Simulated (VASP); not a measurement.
# Mo2C (P-3m1) in VASP: single point with PBEsol

Aim: the single point of Mo2C with PBEsol.

Program: VASP 6.6.1. These are calculated values, not measurements. Logs are shortened: lines on timing, memory, paths and dates and some standing lists are left out, and cuts for length are marked.

## 1. The cell of the first run

It takes space group P-3m1 (No. 164, trigonal). The conventional cell has a = 3.031 Å, b = 3.031 Å, c = 4.622 Å, α = 90.00°, β = 90.00°, γ = 120.00°. Within 3.1 Å of Mo (site symmetry 3m) lie 3 C at 2.10 Å and 12 Mo at 2.89 to 3.03 Å. Within 2.8 Å of C (site symmetry -3m) lie 6 Mo at 2.10 Å.

## 2. Single point, PBEsol

File INCAR:

```
SYSTEM = Mo2C
  PREC = Accurate
  ENCUT = 600
  EDIFF = 1E-6
  ISMEAR = 0
  SIGMA = 0.1
  LREAL = .FALSE.
  LASPH = .TRUE.
  NELM = 120
  ALGO = Normal
  ISIF = 2
  LWAVE = .FALSE.
  LCHARG = .FALSE.
  GGA = PS
  NBANDS = 23
  GGA_COMPAT = .FALSE.
```

File KPOINTS:

```
Automatic mesh
0
G
  15 15 10
  0 0 0
```

File POSCAR:

```
Mo2C
1.0
    3.0313415399      0.0000000000      0.0000000000
   -1.5156707699      2.6252187811      0.0000000000
    0.0000000000      0.0000000000      4.6221361004
Mo C
2 1
Direct
    0.3333333333      0.6666666667      0.2492167280
    0.6666666667      0.3333333333      0.7507832720
    0.0000000000      0.0000000000      0.5000000000
```

Potentials or basis: VASP PAW PBE potentials, release 64 (Mo_sv, C).

The run is started by

```console
> cat potpaw_PBE.64/Mo_sv/POTCAR potpaw_PBE.64/C/POTCAR > POTCAR
> mpirun -np 1 vasp_std > vasp.out
```

OUTCAR:

```text
SYSTEM = Mo2C
   PREC = Accurate
   ENCUT = 600
   EDIFF = 1E-6
   ISMEAR = 0
   LREAL = .FALSE.
   LASPH = .TRUE.
   NELM = 120
   ISIF = 2
   GGA = PS

 ion  position               nearest neighbor table
   1  0.333  0.667  0.249-   3 2.10   3 2.10   3 2.10   2 2.89   2 2.89   2 2.89   2 2.90   2 2.90
                             2 2.90
   2  0.667  0.333  0.751-   3 2.10   3 2.10   3 2.10   1 2.89   1 2.89   1 2.89   1 2.90   1 2.90
                             1 2.90
   3  0.000  0.000  0.500-   1 2.10   2 2.10   1 2.10   2 2.10   2 2.10   1 2.10

  LATTYP: Found a hexagonal cell.
 ALAT       =     3.0313415399
 C/A-ratio  =     1.5247823578

  Lattice vectors:

 A1 = (   3.0313415399,   0.0000000000,   0.0000000000)
 A2 = (  -1.5156707699,   2.6252187811,   0.0000000000)
 A3 = (   0.0000000000,   0.0000000000,   4.6221361004)

Analysis of symmetry for initial positions (statically):
=====================================================================
 Subroutine PRICEL returns:
 Original cell was already a primitive cell.

 Routine SETGRP: Setting up the symmetry group for a
 hexagonal supercell.

 Subroutine GETGRP returns: Found 12 space group operations
 (whereof 12 operations were pure point group operations)
 out of a pool of 24 trial point group operations.

The static configuration has the point symmetry D_3d.

Analysis of symmetry for dynamics (positions and initial velocities):
=====================================================================
 Subroutine PRICEL returns:
 Original cell was already a primitive cell.

 Routine SETGRP: Setting up the symmetry group for a
 hexagonal supercell.

 Subroutine GETGRP returns: Found 12 space group operations
 (whereof 12 operations were pure point group operations)
 out of a pool of 24 trial point group operations.

The dynamic configuration has the point symmetry D_3d.

 Subroutine INISYM returns: Found 12 space group operations
 (whereof 12 operations are pure point group operations),
 and found     1 'primitive' translations

----------------------------------------------------------------------------------------

                                     Primitive cell

  volume of cell :      36.7827

  direct lattice vectors                    reciprocal lattice vectors
     3.031341540  0.000000000  0.000000000     0.329886945  0.190460317  0.000000000
    -1.515670770  2.625218781  0.000000000     0.000000000  0.380920633  0.000000000
     0.000000000  0.000000000  4.622136100     0.000000000  0.000000000  0.216350185

  length of vectors
     3.031341540  3.031341540  4.622136100     0.380920633  0.380920633  0.216350185

  position of ions in fractional coordinates (direct lattice)
     0.333333333  0.666666667  0.249216728
     0.666666667  0.333333333  0.750783272
     0.000000000  0.000000000  0.500000000

  ion indices of the primitive-cell ions
   primitive index   ion index
                 1           1
                 2           2
                 3           3

----------------------------------------------------------------------------------------

 KPOINTS: Automatic mesh

Automatic generation of k-mesh.
 Grid dimensions read from file:
 generate k-points for:   15   15   10

 Generating k-lattice:

  Cartesian coordinates                     Fractional coordinates (reciprocal lattice)
     0.021992463  0.012697354  0.000000000     0.066666667  0.000000000  0.000000000
     0.000000000  0.025394709  0.000000000     0.000000000  0.066666667  0.000000000
     0.000000000  0.000000000  0.021635018     0.000000000  0.000000000  0.100000000

  Length of vectors
     0.025394709  0.025394709  0.021635018

  Shift w.r.t. Gamma in fractional coordinates (k-lattice)
     0.000000000  0.000000000  0.000000000

 Subroutine IBZKPT returns following result:
 ===========================================

 Found    238 irreducible k-points:

 Following reciprocal coordinates:
            Coordinates               Weight
  0.000000  0.000000  0.000000      1.000000
  0.066667  0.000000  0.000000      6.000000
  0.133333 -0.000000  0.000000      6.000000
  0.200000 -0.000000  0.000000      6.000000
  0.266667 -0.000000  0.000000      6.000000
  0.333333  0.000000  0.000000      6.000000
[... 16 lines left out ...]
  0.333333  0.200000  0.000000     12.000000
  0.400000  0.200000  0.000000      6.000000
 [... further k-points ...]
   k-points           NKPTS =    238   k-points in BZ     NKDIM =    238   number of bands    NBANDS=     23
   number of dos      NEDOS =    301   number of ions     NIONS =      3
   total plane-waves  NPLWV =  23040
   dimension x,y,z NGX =    24 NGY =   24 NGZ =   40
   dimension x,y,z NGXF=    48 NGYF=   48 NGZF=   80
   ions per type =               2   1
   NGX,Y,Z   is equivalent  to a cutoff of  13.16, 13.16, 14.39 a.u.
   NGXF,Y,Z  is equivalent  to a cutoff of  26.32, 26.32, 28.77 a.u.
 SYSTEM =  Mo2C
   PREC   = accura    normal or accurate (medium, high low for compatibility)
   ISTART =      0    job   : 0-new  1-cont  2-samecut
   ICHARG =      2    charge: 1-file 2-atom 10-const
   ISPIN  =      1    spin polarized calculation?
   LNONCOLLINEAR =      F non collinear calculations
   LSORBIT =      F    spin-orbit coupling
   LASPH  =      T    aspherical Exc in radial PAW
   ENCUT  =  600.0 eV  44.10 Ry    6.64 a.u.   6.05  6.05  9.23*2*pi/ulx,y,z
   NELM   =    120;   NELMIN=  2; NELMDL= -5     # of ELM steps
   EDIFF  = 0.1E-05   stopping-criterion for ELM
   LREAL  =      F    real-space projection
   EDIFFG = 0.1E-04   stopping-criterion for IOM
   NSW    =      0    number of steps for IOM
   IBRION =     -1    ionic relax: 0-MD 1-quasi-New 2-CG
   NFREE  =      0    steps in history (QN), initial steepest desc. (CG)
   ISIF   =      2    stress and relaxation
   ISYM   =      2    0-nonsym 1-usesym 2-fastsym
   POTIM  = 0.5000    time-step for ionic-motion
   TEBEG  =    0.0;   TEEND  =   0.0 temperature during run
   PSTRESS=    0.0 pullay stress
   NELECT =      32.0000    total number of electrons
   NUPDOWN=      -1.0000    fix difference up-down
   EMIN   =  10.00;   EMAX   =-10.00  energy-range for DOS
   EFERMI =   0.00;   METHOD = LEGACY
   ISMEAR =     0;   SIGMA  =   0.10  broadening in eV -4-tet -1-fermi 0-gaus
   EFERMI_NEDOS =   21; number of points for ismear=-14 and -15
   IALGO  =     38    algorithm
   IMIX   =      4    mixing-type and parameters
     AMIX     =   0.40;   BMIX     =  1.00
     AMIX_MAG =   1.60;   BMIX_MAG =  1.00
  volume/ion in A,a.u.               =      12.26        82.74
  Fermi-wavevector in a.u.,A,eV,Ry     =   1.562825  2.953312 33.231185  2.442423
  Thomas-Fermi vector in A             =   2.665687
   LORBIT       =      0    0 simple, 1 ext, 2 COOP (PROOUT), +10 PAW based schemes
   GGA     = PS    functional components
   LHFCALC =     F    Hartree Fock is set to
   AEXX    =    0.0000 exact exchange contribution
   IVDW    =     0    specifies the selected vdW correction
   LEPSILON=     F    determine dielectric tensor
   LRPA    =     F    only Hartree local field effects (RPA)
 non-spin polarized calculation
 Gauss-broadening in eV      SIGMA  =   0.10
  energy-cutoff  :      600.00
  volume of cell :       36.78
 maximum number of plane-waves:      1248
   NGX = 13   NGY = 13   NGZ = 19

 number of electron      31.9999996 magnetization

 Free energy of the ion-electron system (eV)
  ---------------------------------------------------
  ext. energy  EPLUGINS =         0.00000000
  ---------------------------------------------------
  free energy    TOTEN  =       -33.58172215 eV

  energy without entropy =      -33.57517938  energy(sigma->0) =      -33.57845077

 E-fermi :  12.4306     XC(G=0): -13.5215

 val. band max:       12.4149856923   @ k =   0.4000   0.0667   0.2000
 cond. band min:      12.4341265597   @ k =   0.2000   0.2000   0.0000
 fundamental gap:      0.0191408675
 Fermi energy:        12.4305778120

 k-point     1 :       0.0000    0.0000    0.0000
  band No.  band energies     occupation
      1     -49.0793      2.00000
      2     -48.9009      2.00000
      3     -23.7113      2.00000
      4     -22.9416      2.00000
      5     -22.9416      2.00000
      6     -22.7867      2.00000
[... 15 lines left out ...]
     22      19.4330      0.00000
     23      19.4331      0.00000

 k-point     2 :       0.0667    0.0000    0.0000
  band No.  band energies     occupation
      1     -49.0746      2.00000
      2     -48.8996      2.00000
      3     -23.6976      2.00000
      4     -22.9688      2.00000
      5     -22.9524      2.00000
      6     -22.8128      2.00000
[... 15 lines left out ...]
     22      19.2064      0.00000
     23      19.3821      0.00000

 k-point     3 :       0.1333   -0.0000    0.0000
  band No.  band energies     occupation
      1     -49.0610      2.00000
      2     -48.8961      2.00000
      3     -23.6573      2.00000
      4     -23.0458      2.00000
      5     -22.9815      2.00000
      6     -22.8853      2.00000
[... 15 lines left out ...]
     22      18.8005      0.00000
     23      19.2169      0.00000

 k-point     4 :       0.2000   -0.0000    0.0000
  band No.  band energies     occupation
      1     -49.0403      2.00000
      2     -48.8915      2.00000
      3     -23.5945      2.00000
      4     -23.1588      2.00000
      5     -23.0218      2.00000
      6     -22.9893      2.00000
[... 15 lines left out ...]
     22      18.3781      0.00000
     23      18.9034      0.00000

 k-point     5 :       0.2667   -0.0000    0.0000
  band No.  band energies     occupation
      1     -49.0152      2.00000
      2     -48.8876      2.00000
      3     -23.5158      2.00000
      4     -23.2869      2.00000
      5     -23.1047      2.00000
      6     -23.0655      2.00000
[... 15 lines left out ...]
     22      18.1433      0.00000
     23      18.4056      0.00000

 k-point     6 :       0.3333    0.0000    0.0000
  band No.  band energies     occupation
      1     -48.9890      2.00000
      2     -48.8858      2.00000
      3     -23.4488      2.00000
      4     -23.3892      2.00000
      5     -23.2107      2.00000
      6     -23.1054      2.00000
[... 15 lines left out ...]
     22      17.7228      0.00000
     23      18.7254      0.00000

 k-point     7 :       0.4000   -0.0000    0.0000
  band No.  band energies     occupation
      1     -48.9660      2.00000
      2     -48.8870      2.00000
      3     -23.5152      2.00000
      4     -23.3457      2.00000
      5     -23.2801      2.00000
      6     -23.1356      2.00000
[... 353 lines left out ...]
     22      16.7573      0.00000
     23      20.2654      0.00000

 k-point    21 :       0.2000    0.2000    0.0000
  band No.  band energies     occupation
      1     -48.9823      2.00000
      2     -48.8858      2.00000
      3     -23.4212      2.00000
      4     -23.3320      2.00000
      5     -23.3032      2.00000
      6     -23.0590      2.00000
[... 15 lines left out ...]
     22      17.3165      0.00000
     23      18.6486      0.00000

 k-point    22 :       0.2667    0.2000    0.0000
  band No.  band energies     occupation
      1     -48.9597      2.00000
      2     -48.8878      2.00000
      3     -23.4523      2.00000
      4     -23.3295      2.00000
      5     -23.2965      2.00000
      6     -23.1210      2.00000
[... 15 lines left out ...]
     22      17.5375      0.00000
     23      19.5233      0.00000

 k-point    23 :       0.3333    0.2000    0.0000
  band No.  band energies     occupation
      1     -48.9410      2.00000
      2     -48.8926      2.00000
      3     -23.5059      2.00000
      4     -23.3182      2.00000
      5     -23.2328      2.00000
      6     -23.1829      2.00000
[... 15 lines left out ...]
     22      17.6716      0.00000
     23      20.4746      0.00000

 k-point    24 :       0.4000    0.2000    0.0000
  band No.  band energies     occupation
      1     -48.9326      2.00000
      2     -48.8960      2.00000
      3     -23.5257      2.00000
      4     -23.2997      2.00000
      5     -23.2391      2.00000
      6     -23.1803      2.00000
[... 15 lines left out ...]
     22      17.7164      0.00000
     23      20.8990      0.00000

 [... further k-points ...]

------------------------ aborting loop because EDIFF is reached ----------------------------------------

  FORCE on cell =-STRESS in cart. coord.  units (eV):
  Direction    XX          YY          ZZ          XY          YZ          ZX
  --------------------------------------------------------------------------------------
  -------------------------------------------------------------------------------------
  Total        0.0829620      0.0829620      0.0826006      0.0000000      0.0000000      0.0000000
  in kB        3.6136561      3.6136561      3.5979148      0.0000000      0.0000000      0.0000000
  external PRESSURE =       3.6084090 kB  Pullay stress =       0.0000000 kB

 VOLUME and BASIS-vectors are now :
 -----------------------------------------------------------------------------
  energy-cutoff  :      600.00
  volume of cell :       36.78
      direct lattice vectors                 reciprocal lattice vectors
     3.031341540  0.000000000  0.000000000     0.329886945  0.190460317  0.000000000
    -1.515670770  2.625218781  0.000000000     0.000000000  0.380920633  0.000000000
     0.000000000  0.000000000  4.622136100     0.000000000  0.000000000  0.216350185

 POSITION                                       TOTAL-FORCE (eV/Angst)
 -----------------------------------------------------------------------------------
     -0.00000      1.75015      1.15191        -0.000000      0.000000     -0.023384
      1.51567      0.87507      3.47022         0.000000     -0.000000      0.023384
      0.00000      0.00000      2.31107        -0.000000      0.000000      0.000000
 -----------------------------------------------------------------------------------
    total drift:                                0.000000      0.000000     -0.000000

  FREE ENERGIE OF THE ION-ELECTRON SYSTEM (eV)
  ---------------------------------------------------
  free  energy   TOTEN  =       -33.5817221528 eV

  energy  without entropy=      -33.5751793840  energy(sigma->0) =      -33.57845077
```

Wall time 4.3 min (1 thread of Intel Xeon 8259CL, shared host); peak memory 0.33 GiB.

Results:

- Free energy: -33.5817 eV
- Pressure: 0.4 GPa
- Largest force: 0.023 eV/Å
- Band gap on the k mesh: zero (bands 16 and 17 overlap by 2.67 eV)

Forces in eV/Å, atoms in the order of the input:
```
Mo   0.000  0.000 -0.023
Mo   0.000  0.000  0.023
C    0.000  0.000  0.000
```

Levels at points of the mesh, in eV from the Fermi level:
| k point | band 14 | band 15 | band 16 | band 17 | band 18 | band 19 |
| --- | --- | --- | --- | --- | --- | --- |
| (0.00, 0.00, 0.00) | -1.40 | -1.32 | -1.32 | -1.09 | -1.09 | 0.52 |
| (0.00, 0.00, 0.50) | -2.17 | -2.17 | -2.08 | 0.73 | 0.73 | 1.32 |

Caveat: the PAW data sets were made with another functional, which shifts forces and pressure a little.
